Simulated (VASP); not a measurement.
# CoPd (R-3m) in VASP: further runs

Runs on CoPd. Level: PBEsol. Tasks: single point.

Everything below comes from runs of VASP 6.6.1. Logs are shortened: lines on timing, memory, paths and dates and some standing lists are left out, and cuts for length are marked.

## 1. The cell of the first run

It takes space group R-3m (No. 166, trigonal). Conventional cell: a = 2.692 Å, b = 2.692 Å, c = 12.882 Å, α = 90.00°, β = 90.00°, γ = 120.00°. Co (site symmetry -3m) has 6 Pd at 2.65 Å and 6 Co at 2.69 Å within 3.5 Å. Within 3.5 Å of Pd (site symmetry -3m) lie 6 Co at 2.65 Å and 6 Pd at 2.69 Å.

## 2. Single point, PBEsol, collinear spin, ferromagnetic start

Input file INCAR:

```
SYSTEM = CoPd
PREC = Accurate
ENCUT = 520
EDIFF = 1E-6
ISMEAR = -1
SIGMA = 0.1
LREAL = .False.
LASPH = .True.
NELM = 150
ALGO = Normal
ISIF = 2
LWAVE = .False.
LCHARG = .False.
ISPIN = 2
MAGMOM = 2.315 0.275
LORBIT = 11
NUPDOWN = 2.59
LMAXMIX = 4
GGA = PS
NBANDS = 20
```

Input file KPOINTS:

```
regular mesh
0
Gamma
  14 14 14
  0 0 0
```

Input file POSCAR:

```
CoPd
1.0
    1.3459330638      0.7770748167      4.2939193827
   -1.3459330638      0.7770748167      4.2939193827
    0.0000000000     -1.5541496334      4.2939193827
Co Pd
1 1
Direct
    0.0000000000      0.0000000000      0.0000000000
    0.5000000000      0.5000000000      0.5000000000
```

Potentials or basis: VASP PAW PBE potentials, release 64 (Co, Pd).

Run with:

```sh
$ cat potpaw_PBE.64/Co/POTCAR potpaw_PBE.64/Pd/POTCAR > POTCAR
$ mpirun -np 1 vasp_std > vasp.out
```

OUTCAR:

```text
SYSTEM = CoPd
   PREC = Accurate
   ENCUT = 520
   EDIFF = 1E-6
   ISMEAR = -1
   LREAL = .False.
   LASPH = .True.
   NELM = 150
   ISIF = 2
   ISPIN = 2
   LORBIT = 11
   NUPDOWN = 2.59
   GGA = PS

 ion  position               nearest neighbor table
   1  0.000  0.000  0.000-   2 2.65   2 2.65   2 2.65   2 2.65   2 2.65   2 2.65
   2  0.500  0.500  0.500-   1 2.65   1 2.65   1 2.65   1 2.65   1 2.65   1 2.65

  LATTYP: Found a trigonal (rhomboedric) cell.
 ALAT       =     4.5665221721
 COS(alpha) =     0.8262576152

  Lattice vectors:

 A1 = (   1.3459330638,   0.7770748167,   4.2939193827)
 A2 = (  -1.3459330638,   0.7770748167,   4.2939193827)
 A3 = (   0.0000000000,  -1.5541496334,   4.2939193827)

Analysis of symmetry for initial positions (statically):
=====================================================================
 Subroutine PRICEL returns:
 Original cell was already a primitive cell.

 Routine SETGRP: Setting up the symmetry group for a
 trigonal (rhombohedral) supercell.

 Subroutine GETGRP returns: Found 12 space group operations
 (whereof 12 operations were pure point group operations)
 out of a pool of 12 trial point group operations.

The static configuration has the point symmetry D_3d.

Analysis of symmetry for dynamics (positions and initial velocities):
=====================================================================
 Subroutine PRICEL returns:
 Original cell was already a primitive cell.

 Routine SETGRP: Setting up the symmetry group for a
 trigonal (rhombohedral) supercell.

 Subroutine GETGRP returns: Found 12 space group operations
 (whereof 12 operations were pure point group operations)
 out of a pool of 12 trial point group operations.

The dynamic configuration has the point symmetry D_3d.

Analysis of structural, dynamic, and magnetic symmetry:
=====================================================================
 Subroutine PRICEL returns:
 Original cell was already a primitive cell.

 Routine SETGRP: Setting up the symmetry group for a
 trigonal (rhombohedral) supercell.

 Subroutine GETGRP returns: Found 12 space group operations
 (whereof 12 operations were pure point group operations)
 out of a pool of 12 trial point group operations.

The overall configuration has the point symmetry D_3d.

 Subroutine INISYM returns: Found 12 space group operations
 (whereof 12 operations are pure point group operations),
 and found     1 'primitive' translations

----------------------------------------------------------------------------------------

                                     Primitive cell

  volume of cell :      26.9458

  direct lattice vectors                    reciprocal lattice vectors
     1.345933064  0.777074817  4.293919383     0.371489499  0.214479562  0.077629155
    -1.345933064  0.777074817  4.293919383    -0.371489499  0.214479562  0.077629155
     0.000000000 -1.554149633  4.293919383     0.000000000 -0.428959125  0.077629155

  length of vectors
     4.566522172  4.566522172  4.566522172     0.435926848  0.435926848  0.435926848

  position of ions in fractional coordinates (direct lattice)
     0.000000000  0.000000000  0.000000000
     0.500000000  0.500000000  0.500000000

  ion indices of the primitive-cell ions
   primitive index   ion index
                 1           1
                 2           2

----------------------------------------------------------------------------------------

 KPOINTS: regular mesh

Automatic generation of k-mesh.
 Grid dimensions read from file:
 generate k-points for:   14   14   14

 Generating k-lattice:

  Cartesian coordinates                     Fractional coordinates (reciprocal lattice)
     0.026534964  0.015319969  0.005544940     0.071428571  0.000000000 -0.000000000
    -0.026534964  0.015319969  0.005544940     0.000000000  0.071428571 -0.000000000
     0.000000000 -0.030639937  0.005544940    -0.000000000 -0.000000000  0.071428571

  Length of vectors
     0.031137632  0.031137632  0.031137632

  Shift w.r.t. Gamma in fractional coordinates (k-lattice)
     0.000000000  0.000000000  0.000000000

 Subroutine IBZKPT returns following result:
 ===========================================

 Found    288 irreducible k-points:

 Following reciprocal coordinates:
            Coordinates               Weight
  0.000000  0.000000  0.000000      1.000000
  0.071429 -0.000000 -0.000000      6.000000
  0.142857 -0.000000  0.000000      6.000000
  0.214286 -0.000000 -0.000000      6.000000
  0.285714 -0.000000 -0.000000      6.000000
  0.357143  0.000000  0.000000      6.000000
[... 16 lines left out ...]
  0.214286  0.142857 -0.000000     12.000000
  0.285714  0.142857  0.000000     12.000000
 [... further k-points ...]
   k-points           NKPTS =    288   k-points in BZ     NKDIM =    288   number of bands    NBANDS=     20
   number of dos      NEDOS =    301   number of ions     NIONS =      2
   total plane-waves  NPLWV =  46656
   dimension x,y,z NGX =    36 NGY =   36 NGZ =   36
   dimension x,y,z NGXF=    72 NGYF=   72 NGZF=   72
   ions per type =               1   1
   NGX,Y,Z   is equivalent  to a cutoff of  13.11, 13.11, 13.11 a.u.
   NGXF,Y,Z  is equivalent  to a cutoff of  26.21, 26.21, 26.21 a.u.
 SYSTEM =  CoPd
   PREC   = accura    normal or accurate (medium, high low for compatibility)
   ISTART =      0    job   : 0-new  1-cont  2-samecut
   ICHARG =      2    charge: 1-file 2-atom 10-const
   ISPIN  =      2    spin polarized calculation?
   LNONCOLLINEAR =      F non collinear calculations
   LSORBIT =      F    spin-orbit coupling
   LASPH  =      T    aspherical Exc in radial PAW
   ENCUT  =  520.0 eV  38.22 Ry    6.18 a.u.   8.49  8.49  8.49*2*pi/ulx,y,z
   NELM   =    150;   NELMIN=  2; NELMDL= -5     # of ELM steps
   EDIFF  = 0.1E-05   stopping-criterion for ELM
   LREAL  =      F    real-space projection
   EDIFFG = 0.1E-04   stopping-criterion for IOM
   NSW    =      0    number of steps for IOM
   IBRION =     -1    ionic relax: 0-MD 1-quasi-New 2-CG
   NFREE  =      0    steps in history (QN), initial steepest desc. (CG)
   ISIF   =      2    stress and relaxation
   ISYM   =      2    0-nonsym 1-usesym 2-fastsym
   POTIM  = 0.5000    time-step for ionic-motion
   TEBEG  =    0.0;   TEEND  =   0.0 temperature during run
   PSTRESS=    0.0 pullay stress
   NELECT =      19.0000    total number of electrons
   NUPDOWN=       2.5900    fix difference up-down
   EMIN   =  10.00;   EMAX   =-10.00  energy-range for DOS
   EFERMI =   0.00;   METHOD = LEGACY
   ISMEAR =    -1;   SIGMA  =   0.10  broadening in eV -4-tet -1-fermi 0-gaus
   EFERMI_NEDOS =   21; number of points for ismear=-14 and -15
   IALGO  =     38    algorithm
   IMIX   =      4    mixing-type and parameters
     AMIX     =   0.40;   BMIX     =  1.00
     AMIX_MAG =   1.60;   BMIX_MAG =  1.00
  volume/ion in A,a.u.               =      13.47        90.92
  Fermi-wavevector in a.u.,A,eV,Ry     =   1.457121  2.753559 28.887903  2.123201
  Thomas-Fermi vector in A             =   2.573959
   LORBIT       =     11    0 simple, 1 ext, 2 COOP (PROOUT), +10 PAW based schemes
   GGA     = PS    functional components
   LHFCALC =     F    Hartree Fock is set to
   AEXX    =    0.0000 exact exchange contribution
   IVDW    =     0    specifies the selected vdW correction
   LEPSILON=     F    determine dielectric tensor
   LRPA    =     F    only Hartree local field effects (RPA)
 spin polarized calculation
  energy-cutoff  :      520.00
  volume of cell :       26.95
 maximum number of plane-waves:       739
 NGX is ok and might be reduce to    36
   NGX = 17   NGY = 17   NGZ = 17

 number of electron      18.9999998 magnetization       2.5900000

 Free energy of the ion-electron system (eV)
  ---------------------------------------------------
  ext. energy  EPLUGINS =         0.00000000
  ---------------------------------------------------
  free energy    TOTEN  =       -13.39076264 eV

  energy without entropy =      -13.31189175  energy(sigma->0) =      -13.35132720

 E-fermi :   9.3383     XC(G=0): -13.1669

 val. band max:       10.0651623806   @ k =  -0.4286   0.1429   0.1429
 cond. band min:       9.3414522385   @ k =  -0.3571  -0.3571   0.2143
 fundamental gap:     -0.7237101421
 Fermi energy:        10.0749818428

 spin component 1

 k-point     1 :       0.0000    0.0000    0.0000
  band No.  band energies     occupation
      1       1.3414      1.00000
      2       3.8075      1.00000
      3       5.9659      1.00000
      4       5.9659      1.00000
      5       6.4529      1.00000
      6       6.4529      1.00000
[... 12 lines left out ...]
     19      33.0245      0.00000
     20      33.7036      0.00000
[... 507 lines left out ...]
 k-point    24 :       0.2857    0.1429    0.0000
  band No.  band energies     occupation
      1       3.2111      1.00000
      2       4.8917      1.00000
      3       5.3255      1.00000
      4       5.5703      1.00000
      5       6.3542      1.00000
      6       6.4638      1.00000
[... 12 lines left out ...]
     19      31.9491      0.00000
     20      32.1376      0.00000

 [... further k-points ...]

 spin component 2

 k-point     1 :       0.0000    0.0000    0.0000
  band No.  band energies     occupation
      1       1.4875      1.00000
      2       4.2379      1.00000
      3       6.4734      1.00000
      4       6.4734      1.00000
      5       7.6600      1.00000
      6       7.6600      1.00000
[... 12 lines left out ...]
     19      33.0742      0.00000
     20      33.7948      0.00000
[... 507 lines left out ...]
 k-point    24 :       0.2857    0.1429    0.0000
  band No.  band energies     occupation
      1       3.3939      1.00000
      2       5.3545      1.00000
      3       5.7541      1.00000
      4       6.0598      1.00000
      5       7.4008      1.00000
      6       7.8941      1.00000
[... 12 lines left out ...]
     19      32.1210      0.00000
     20      32.3519      0.00000

 [... further k-points ...]

------------------------ aborting loop because EDIFF is reached ----------------------------------------

  FORCE on cell =-STRESS in cart. coord.  units (eV):
  Direction    XX          YY          ZZ          XY          YZ          ZX
  --------------------------------------------------------------------------------------
  -------------------------------------------------------------------------------------
  Total       -1.4696832     -1.4696832     -1.3490585      0.0000000      0.0000000     -0.0000000
  in kB      -87.3862064    -87.3862064    -80.2139545      0.0000000      0.0000000     -0.0000000
  external PRESSURE =     -84.9954558 kB  Pullay stress =       0.0000000 kB

 VOLUME and BASIS-vectors are now :
 -----------------------------------------------------------------------------
  energy-cutoff  :      520.00
  volume of cell :       26.95
      direct lattice vectors                 reciprocal lattice vectors
     1.345933064  0.777074817  4.293919383     0.371489499  0.214479562  0.077629155
    -1.345933064  0.777074817  4.293919383    -0.371489499  0.214479562  0.077629155
     0.000000000 -1.554149633  4.293919383     0.000000000 -0.428959125  0.077629155

 POSITION                                       TOTAL-FORCE (eV/Angst)
 -----------------------------------------------------------------------------------
      0.00000      0.00000      0.00000        -0.000000     -0.000000     -0.000000
      0.00000      0.00000      6.44088         0.000000      0.000000      0.000000
 -----------------------------------------------------------------------------------
    total drift:                                0.000000     -0.000000      0.000000

  FREE ENERGIE OF THE ION-ELECTRON SYSTEM (eV)
  ---------------------------------------------------
  free  energy   TOTEN  =       -13.3907626421 eV

  energy  without entropy=      -13.3118917485  energy(sigma->0) =      -13.35132720

 total charge

# of ion       s       p       d       tot
------------------------------------------
    1        0.428   0.397   7.128   7.952
    2        0.534   0.580   8.455   9.569
--------------------------------------------------
tot          0.962   0.977  15.583  17.521

 magnetization (x)

# of ion       s       p       d       tot
------------------------------------------
    1        0.007  -0.003   2.095   2.099
    2       -0.001  -0.014   0.500   0.485
--------------------------------------------------
tot          0.006  -0.017   2.595   2.584
```

Run time: 4 min. Hardware: 1 thread of Intel Xeon 6975P-C (Granite Rapids), shared host; peak memory 0.43 GiB.

What came out:

```
Free energy                                           : -13.3908 eV
Pressure                                              : -8.5 GPa
Net moment                                            : 2.59 μB per cell
Site moments                                          : Co +2.10; Pd +0.48 μB
Valence electrons inside the program's atomic spheres : Co 7.95; Pd 9.57
```

Caveat: the cell stands under tension; the PAW data sets were made with another functional, which shifts forces and pressure a little; the total moment is fixed, so each spin has its own Fermi level and the state may be an excited one.

(Continued in part 2 of 2.)
